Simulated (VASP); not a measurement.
# HfRu (P4mm) in VASP: a series of runs

Runs on HfRu. Level: PBEsol. Tasks: single point.

All numbers are computed with VASP 6.6.1; they aren't measurements. Logs are shortened: lines on timing, memory, paths and dates and some standing lists are left out, and cuts for length are marked.

## Step 1: The cell of the first run

The structure is tetragonal, space group P4mm (No. 99). Conventional cell: a = 3.225 Å, b = 3.225 Å, c = 3.225 Å, α = 90.00°, β = 90.00°, γ = 90.00°. Hf (site symmetry 4mm) has 8 Ru at 2.74 to 2.85 Å and 6 Hf at 3.23 Å within 3.6 Å. Ru (site symmetry 4mm) has 8 Hf at 2.74 to 2.85 Å and 6 Ru at 3.23 Å within 3.6 Å.

## Step 2: Single point, PBEsol (all Ru atoms moved -0.100 Å, as atom 2 along Cartesian [1 0 0])

INCAR

```
ALGO = Fast
EDIFF = 1E-6
ENCUT = 520
GGA = PS
ISIF = 2
ISMEAR = 0
LASPH = True
LCHARG = False
LREAL = False
LWAVE = False
NBANDS = 19
NELM = 100
PREC = Accurate
SIGMA = 0.15
```

KPOINTS

```
k-points
0
Gamma
  14 14 14
```

POSCAR

```
HfRu
1.0
    3.2250000000      0.0000000000      0.0000000000
    0.0000000000      3.2250000000      0.0000000000
    0.0000000000      0.0000000000      3.2250000000
Hf Ru
1 1
Direct
    0.0000000000      0.0000000000      0.0000000000
    0.4689922481      0.5000000000      0.5000000000
```

Potentials or basis: VASP PAW PBE potentials, release 64 (Hf_pv, Ru_pv).

Run with:

```bash
$ cat potpaw_PBE.64/Hf_pv/POTCAR potpaw_PBE.64/Ru_pv/POTCAR > POTCAR
$ mpirun -np 1 vasp_std > vasp.out
```

OUTCAR:

```text
EDIFF = 1E-6
   ENCUT = 520
   GGA = PS
   ISIF = 2
   ISMEAR = 0
   LASPH = True
   LREAL = False
   NELM = 100
   PREC = Accurate

 ion  position               nearest neighbor table
   1  0.000  0.000  0.000-   2 2.74   2 2.74   2 2.74   2 2.74   2 2.85   2 2.85   2 2.85   2 2.85

   2  0.469  0.500  0.500-   1 2.74   1 2.74   1 2.74   1 2.74   1 2.85   1 2.85   1 2.85   1 2.85

  LATTYP: Found a simple cubic cell.
 ALAT       =     3.2250000000

  Lattice vectors:

 A1 = (   3.2250000000,   0.0000000000,   0.0000000000)
 A2 = (   0.0000000000,   3.2250000000,   0.0000000000)
 A3 = (   0.0000000000,   0.0000000000,   3.2250000000)

Analysis of symmetry for initial positions (statically):
=====================================================================
 Subroutine PRICEL returns:
 Original cell was already a primitive cell.

 Routine SETGRP: Setting up the symmetry group for a
 simple cubic supercell.

 Subroutine GETGRP returns: Found  8 space group operations
 (whereof  8 operations were pure point group operations)
 out of a pool of 48 trial point group operations.

The static configuration has the point symmetry C_4v.

Analysis of symmetry for dynamics (positions and initial velocities):
=====================================================================
 Subroutine PRICEL returns:
 Original cell was already a primitive cell.

 Routine SETGRP: Setting up the symmetry group for a
 simple cubic supercell.

 Subroutine GETGRP returns: Found  8 space group operations
 (whereof  8 operations were pure point group operations)
 out of a pool of 48 trial point group operations.

The dynamic configuration has the point symmetry C_4v.

 Subroutine INISYM returns: Found  8 space group operations
 (whereof  8 operations are pure point group operations),
 and found     1 'primitive' translations

----------------------------------------------------------------------------------------

                                     Primitive cell

  volume of cell :      33.5420

  direct lattice vectors                    reciprocal lattice vectors
     3.225000000  0.000000000  0.000000000     0.310077519  0.000000000  0.000000000
     0.000000000  3.225000000  0.000000000     0.000000000  0.310077519  0.000000000
     0.000000000  0.000000000  3.225000000     0.000000000  0.000000000  0.310077519

  length of vectors
     3.225000000  3.225000000  3.225000000     0.310077519  0.310077519  0.310077519

  position of ions in fractional coordinates (direct lattice)
     0.000000000  0.000000000  0.000000000
     0.468992248  0.500000000  0.500000000

  ion indices of the primitive-cell ions
   primitive index   ion index
                 1           1
                 2           2

----------------------------------------------------------------------------------------

 KPOINTS: k-points

Automatic generation of k-mesh.
 Grid dimensions read from file:
 generate k-points for:   14   14   14

 Generating k-lattice:

  Cartesian coordinates                     Fractional coordinates (reciprocal lattice)
     0.022148394  0.000000000  0.000000000     0.071428571  0.000000000  0.000000000
     0.000000000  0.022148394  0.000000000     0.000000000  0.071428571  0.000000000
     0.000000000  0.000000000  0.022148394     0.000000000  0.000000000  0.071428571

  Length of vectors
     0.022148394  0.022148394  0.022148394

  Shift w.r.t. Gamma in fractional coordinates (k-lattice)
     0.000000000  0.000000000  0.000000000

 Subroutine IBZKPT returns following result:
 ===========================================

 Found    288 irreducible k-points:

 Following reciprocal coordinates:
            Coordinates               Weight
  0.000000  0.000000  0.000000      1.000000
  0.071429  0.000000  0.000000      2.000000
  0.000000  0.071429  0.000000      4.000000
  0.142857  0.000000  0.000000      2.000000
  0.000000  0.142857  0.000000      4.000000
  0.214286  0.000000  0.000000      2.000000
[... 16 lines left out ...]
  0.071429  0.000000  0.214286      8.000000
  0.285714  0.071429  0.000000      8.000000
 [... further k-points ...]
   k-points           NKPTS =    288   k-points in BZ     NKDIM =    288   number of bands    NBANDS=     19
   number of dos      NEDOS =    301   number of ions     NIONS =      2
   total plane-waves  NPLWV =  13824
   dimension x,y,z NGX =    24 NGY =   24 NGZ =   24
   dimension x,y,z NGXF=    48 NGYF=   48 NGZF=   48
   ions per type =               1   1
   NGX,Y,Z   is equivalent  to a cutoff of  12.37, 12.37, 12.37 a.u.
   NGXF,Y,Z  is equivalent  to a cutoff of  24.74, 24.74, 24.74 a.u.
 SYSTEM =  unknown system
   PREC   = accura    normal or accurate (medium, high low for compatibility)
   ISTART =      0    job   : 0-new  1-cont  2-samecut
   ICHARG =      2    charge: 1-file 2-atom 10-const
   ISPIN  =      1    spin polarized calculation?
   LNONCOLLINEAR =      F non collinear calculations
   LSORBIT =      F    spin-orbit coupling
   LASPH  =      T    aspherical Exc in radial PAW
   ENCUT  =  520.0 eV  38.22 Ry    6.18 a.u.   6.00  6.00  6.00*2*pi/ulx,y,z
   NELM   =    100;   NELMIN=  2; NELMDL= -5     # of ELM steps
   EDIFF  = 0.1E-05   stopping-criterion for ELM
   LREAL  =      F    real-space projection
   EDIFFG = 0.1E-04   stopping-criterion for IOM
   NSW    =      0    number of steps for IOM
   IBRION =     -1    ionic relax: 0-MD 1-quasi-New 2-CG
   NFREE  =      0    steps in history (QN), initial steepest desc. (CG)
   ISIF   =      2    stress and relaxation
   ISYM   =      2    0-nonsym 1-usesym 2-fastsym
   POTIM  = 0.5000    time-step for ionic-motion
   TEBEG  =    0.0;   TEEND  =   0.0 temperature during run
   PSTRESS=    0.0 pullay stress
   NELECT =      24.0000    total number of electrons
   NUPDOWN=      -1.0000    fix difference up-down
   EMIN   =  10.00;   EMAX   =-10.00  energy-range for DOS
   EFERMI =   0.00;   METHOD = LEGACY
   ISMEAR =     0;   SIGMA  =   0.15  broadening in eV -4-tet -1-fermi 0-gaus
   EFERMI_NEDOS =   21; number of points for ismear=-14 and -15
   IALGO  =     68    algorithm
   IMIX   =      4    mixing-type and parameters
     AMIX     =   0.40;   BMIX     =  1.00
     AMIX_MAG =   1.60;   BMIX_MAG =  1.00
  volume/ion in A,a.u.               =      16.77       113.18
  Fermi-wavevector in a.u.,A,eV,Ry     =   1.464251  2.767033 29.171312  2.144031
  Thomas-Fermi vector in A             =   2.580249
   LORBIT       =      0    0 simple, 1 ext, 2 COOP (PROOUT), +10 PAW based schemes
   GGA     = PS    functional components
   LHFCALC =     F    Hartree Fock is set to
   AEXX    =    0.0000 exact exchange contribution
   IVDW    =     0    specifies the selected vdW correction
   LEPSILON=     F    determine dielectric tensor
   LRPA    =     F    only Hartree local field effects (RPA)
 non-spin polarized calculation
 RMM-DIIS sequential band-by-band and
 Gauss-broadening in eV      SIGMA  =   0.15
  energy-cutoff  :      520.00
  volume of cell :       33.54
 maximum number of plane-waves:       922
 NGX is ok and might be reduce to    24
   NGX = 11   NGY = 11   NGZ = 11

 number of electron      24.0000000 magnetization

 Free energy of the ion-electron system (eV)
  ---------------------------------------------------
  ext. energy  EPLUGINS =         0.00000000
  ---------------------------------------------------
  free energy    TOTEN  =       -22.21376604 eV

  energy without entropy =      -22.20826704  energy(sigma->0) =      -22.21101654

 E-fermi :   8.5149     XC(G=0): -12.8896

 val. band max:        8.5113437366   @ k =   0.0714   0.0000   0.3571
 cond. band min:       8.5193413081   @ k =   0.4286   0.4286   0.0000
 fundamental gap:      0.0079975716
 Fermi energy:         8.5148806638

 k-point     1 :       0.0000    0.0000    0.0000
  band No.  band energies     occupation
      1     -34.0914      2.00000
      2     -34.0914      2.00000
      3     -34.0887      2.00000
      4     -21.9256      2.00000
      5     -21.9207      2.00000
      6     -21.9207      2.00000
[... 11 lines left out ...]
     18      16.9664      0.00000
     19      16.9800      0.00000

 k-point     2 :       0.0714    0.0000    0.0000
  band No.  band energies     occupation
      1     -34.0928      2.00000
      2     -34.0908      2.00000
      3     -34.0908      2.00000
      4     -21.9468      2.00000
      5     -21.9202      2.00000
      6     -21.9202      2.00000
[... 11 lines left out ...]
     18      16.7495      0.00000
     19      17.5686      0.00000

 k-point     3 :       0.0000    0.0714    0.0000
  band No.  band energies     occupation
      1     -34.0956      2.00000
      2     -34.0908      2.00000
      3     -34.0881      2.00000
      4     -21.9419      2.00000
      5     -21.9251      2.00000
      6     -21.9203      2.00000
[... 11 lines left out ...]
     18      16.6113      0.00000
     19      17.5935      0.00000

 k-point     4 :       0.1429    0.0000    0.0000
  band No.  band energies     occupation
      1     -34.1043      2.00000
      2     -34.0891      2.00000
      3     -34.0891      2.00000
      4     -22.0056      2.00000
      5     -21.9189      2.00000
      6     -21.9189      2.00000
[... 11 lines left out ...]
     18      15.9164      0.00000
     19      18.8141      0.00000

 k-point     5 :       0.0000    0.1429    0.0000
  band No.  band energies     occupation
      1     -34.1071      2.00000
      2     -34.0890      2.00000
      3     -34.0864      2.00000
      4     -22.0007      2.00000
      5     -21.9235      2.00000
      6     -21.9191      2.00000
[... 11 lines left out ...]
     18      15.7829      0.00000
     19      18.8447      0.00000
[... 334 lines left out ...]
      2     -34.0909      2.00000
      3     -34.0860      2.00000
      4     -22.0877      2.00000
      5     -21.9359      2.00000
      6     -21.9159      2.00000
[... 11 lines left out ...]
     18      15.3892      0.00000
     19      19.8289      0.00000

 k-point    22 :       0.0000    0.2143    0.0714
  band No.  band energies     occupation
      1     -34.1235      2.00000
      2     -34.0908      2.00000
      3     -34.0835      2.00000
      4     -22.0831      2.00000
      5     -21.9364      2.00000
      6     -21.9202      2.00000
[... 11 lines left out ...]
     18      15.2907      0.00000
     19      19.8603      0.00000

 k-point    23 :       0.0714    0.0000    0.2143
  band No.  band energies     occupation
      1     -34.1235      2.00000
      2     -34.0884      2.00000
      3     -34.0859      2.00000
      4     -22.0831      2.00000
      5     -21.9402      2.00000
      6     -21.9164      2.00000
[... 11 lines left out ...]
     18      15.3014      0.00000
     19      19.7951      0.00000

 k-point    24 :       0.2857    0.0714    0.0000
  band No.  band energies     occupation
      1     -34.1393      2.00000
      2     -34.0884      2.00000
      3     -34.0833      2.00000
      4     -22.1782      2.00000
      5     -21.9330      2.00000
      6     -21.9134      2.00000
[... 11 lines left out ...]
     18      14.7084      0.00000
     19      21.1712      0.00000

 [... further k-points ...]
[... 5 lines left out ...]
  --------------------------------------------------------------------------------------
  -------------------------------------------------------------------------------------
  Total       -0.7815664     -0.7192587     -0.7192587      0.0000000      0.0000000      0.0000000
  in kB      -37.3325205    -34.3563141    -34.3563141      0.0000000      0.0000000      0.0000000
  external PRESSURE =     -35.3483829 kB  Pullay stress =       0.0000000 kB

 VOLUME and BASIS-vectors are now :
 -----------------------------------------------------------------------------
  energy-cutoff  :      520.00
  volume of cell :       33.54
      direct lattice vectors                 reciprocal lattice vectors
     3.225000000  0.000000000  0.000000000     0.310077519  0.000000000  0.000000000
     0.000000000  3.225000000  0.000000000     0.000000000  0.310077519  0.000000000
     0.000000000  0.000000000  3.225000000     0.000000000  0.000000000  0.310077519

 POSITION                                       TOTAL-FORCE (eV/Angst)
 -----------------------------------------------------------------------------------
      0.00000      0.00000      0.00000        -0.624151      0.000000      0.000000
      1.51250      1.61250      1.61250         0.624151     -0.000000     -0.000000
 -----------------------------------------------------------------------------------
    total drift:                                0.000181      0.000000     -0.000000

  FREE ENERGIE OF THE ION-ELECTRON SYSTEM (eV)
  ---------------------------------------------------
  free  energy   TOTEN  =       -22.2137660409 eV

  energy  without entropy=      -22.2082670396  energy(sigma->0) =      -22.21101654
```

It took 4.1 min on 1 thread of Oxide Virtual Turin-like, shared host; peak memory 0.26 GiB.

What came out:

```yaml
Free_energy: -22.2138 eV
Pressure: -3.5 GPa
Largest_force: 0.624 eV/Å
Band_gap_on_the_k_mesh: zero (band 12 reaches 9.19 eV, above the bottom of band 13 at 7.63 eV)
```

Forces in eV/Å, atoms in the order of the input:
```
Hf  -0.624  0.000  0.000
Ru   0.624  0.000  0.000
```

Caveat: the cell differs from its parent crystal (all Ru atoms moved -0.100 Å, as atom 2 along Cartesian [1 0 0]); the PAW data sets were made with another functional, which shifts forces and pressure a little; spin-orbit coupling is left out, which moves the levels of the heavy elements.

## Step 3: Single point, PBEsol (all Ru atoms moved +0.075 Å, as atom 2 along Cartesian [1 0 0])

INCAR

```
  PREC = Accurate
  ENCUT = 520
  EDIFF = 1E-6
  ISMEAR = 0
  SIGMA = 0.15
  LREAL = False
  LASPH = True
  NELM = 100
  ALGO = Fast
  ISIF = 2
  LWAVE = False
  LCHARG = True
  GGA = PS
  LELF = True
  LVHAR = True
  NBANDS = 19
```

KPOINTS

```
Automatic mesh
0
Gamma
  14 14 14
```

POSCAR: that of step 2 with these lines changed.

```diff
@@ -9,2 +9,2 @@
     0.0000000000      0.0000000000      0.0000000000
-    0.4689922481      0.5000000000      0.5000000000
+    0.5232558140      0.5000000000      0.5000000000
```

Potentials or basis: VASP PAW PBE potentials, release 64 (Hf_pv, Ru_pv).

Run with:

```bash
$ cat potpaw_PBE.64/Hf_pv/POTCAR potpaw_PBE.64/Ru_pv/POTCAR > POTCAR
$ mpirun -np 1 vasp_std > vasp.out
```

Run time: 81 s. Hardware: 1 thread of Oxide Virtual Turin-like, shared host; peak memory 0.26 GiB.

Results (log left out):

```yaml
Free_energy: -22.2274 eV
Pressure: -3.8 GPa
Largest_force: 0.468 eV/Å
Band_gap_on_the_k_mesh: zero (band 12 reaches 9.20 eV, above the bottom of band 13 at 7.59 eV)
```

Forces on the atoms (eV/Å):
```
Hf   0.468  0.000  0.000
Ru  -0.468  0.000  0.000
```

Stress tensor (GPa, compression positive):
```
-3.95  0.00  0.00
 0.00 -3.78  0.00
 0.00  0.00 -3.78
```

Levels at points of the mesh, in eV from the Fermi level:
```
           k point  band 9  band 10  band 11  band 12  band 13  band 14  band 15  band 16
(0.00, 0.00, 0.00)   -5.00    -1.68    -1.65    -1.65     2.02     2.09     5.66     5.66
(0.50, 0.00, 0.00)   -3.37    -1.81    -1.81    -0.97    -0.92     1.12     1.45     1.45
(0.00, 0.50, 0.00)   -3.35    -1.94    -1.82    -0.97    -0.82     1.13     1.49     1.50
(0.50, 0.50, 0.00)   -3.21    -3.21    -0.01     0.66     1.19     1.28     2.88     5.67
(0.00, 0.50, 0.50)   -3.18    -3.18    -0.01     0.69     1.22     1.22     2.81     5.59
(0.50, 0.50, 0.50)   -3.00    -1.86    -1.85    -1.85     0.06     0.06     6.30     6.30
```

Caveat: the cell differs from its parent crystal (all Ru atoms moved +0.075 Å, as atom 2 along Cartesian [1 0 0]); the PAW data sets were made with another functional, which shifts forces and pressure a little; spin-orbit coupling is left out, which moves the levels of the heavy elements.

## Step 4: Single point, PBEsol (all Ru atoms moved -0.050 Å, as atom 2 along Cartesian [1 0 0])

INCAR

```
SYSTEM = HfRu
ALGO = Fast
EDIFF = 1E-6
ENCUT = 520
GGA = PS
ISIF = 2
ISMEAR = 0
LASPH = .True.
LCHARG = .True.
LELF = .True.
LREAL = .False.
LVHAR = .True.
LWAVE = .False.
NBANDS = 19
NELM = 80
PREC = Accurate
SIGMA = 0.15
```

KPOINTS

```
k-points
0
Gamma
  14 14 14
  0 0 0
```

POSCAR: that of step 3 with these lines changed.

```diff
@@ -9,2 +9,2 @@
     0.0000000000      0.0000000000      0.0000000000
-    0.5232558140      0.5000000000      0.5000000000
+    0.4844961240      0.5000000000      0.5000000000
```

Run with:

```bash
$ cat potpaw_PBE.64/Hf_pv/POTCAR potpaw_PBE.64/Ru_pv/POTCAR > POTCAR
$ mpirun -np 1 vasp_std > vasp.out
```

It took 2.4 min on 1 thread of Oxide Virtual Turin-like, shared host; peak memory 0.26 GiB.

The run converged. Its results:

- Free energy: -22.2372 eV
- Pressure: -4.0 GPa
- Largest force: 0.312 eV/Å
- Band gap on the k mesh: zero (band 12 reaches 9.22 eV, above the bottom of band 13 at 7.57 eV)

Forces in eV/Å, atoms in the order of the input:
```
Hf  -0.312  0.000  0.000
Ru   0.312  0.000  0.000
```

Levels at points of the mesh, in eV from the Fermi level:
| k point | band 10 | band 11 | band 12 | band 13 | band 14 | band 15 |
| --- | --- | --- | --- | --- | --- | --- |
| (0.00, 0.00, 0.00) | -1.67 | -1.66 | -1.66 | 2.05 | 2.09 | 5.68 |
| (0.50, 0.00, 0.00) | -1.81 | -1.81 | -0.95 | -0.94 | 1.13 | 1.45 |
| (0.00, 0.50, 0.00) | -1.87 | -1.81 | -0.95 | -0.90 | 1.14 | 1.47 |
| (0.50, 0.50, 0.00) | -3.20 | -0.01 | 0.69 | 1.20 | 1.25 | 2.86 |
| (0.00, 0.50, 0.50) | -3.19 | -0.01 | 0.70 | 1.22 | 1.22 | 2.83 |
| (0.50, 0.50, 0.50) | -1.86 | -1.86 | -1.86 | 0.06 | 0.07 | 6.30 |

Caveat: the cell differs from its parent crystal (all Ru atoms moved -0.050 Å, as atom 2 along Cartesian [1 0 0]); the PAW data sets were made with another functional, which shifts forces and pressure a little; spin-orbit coupling is left out, which moves the levels of the heavy elements.
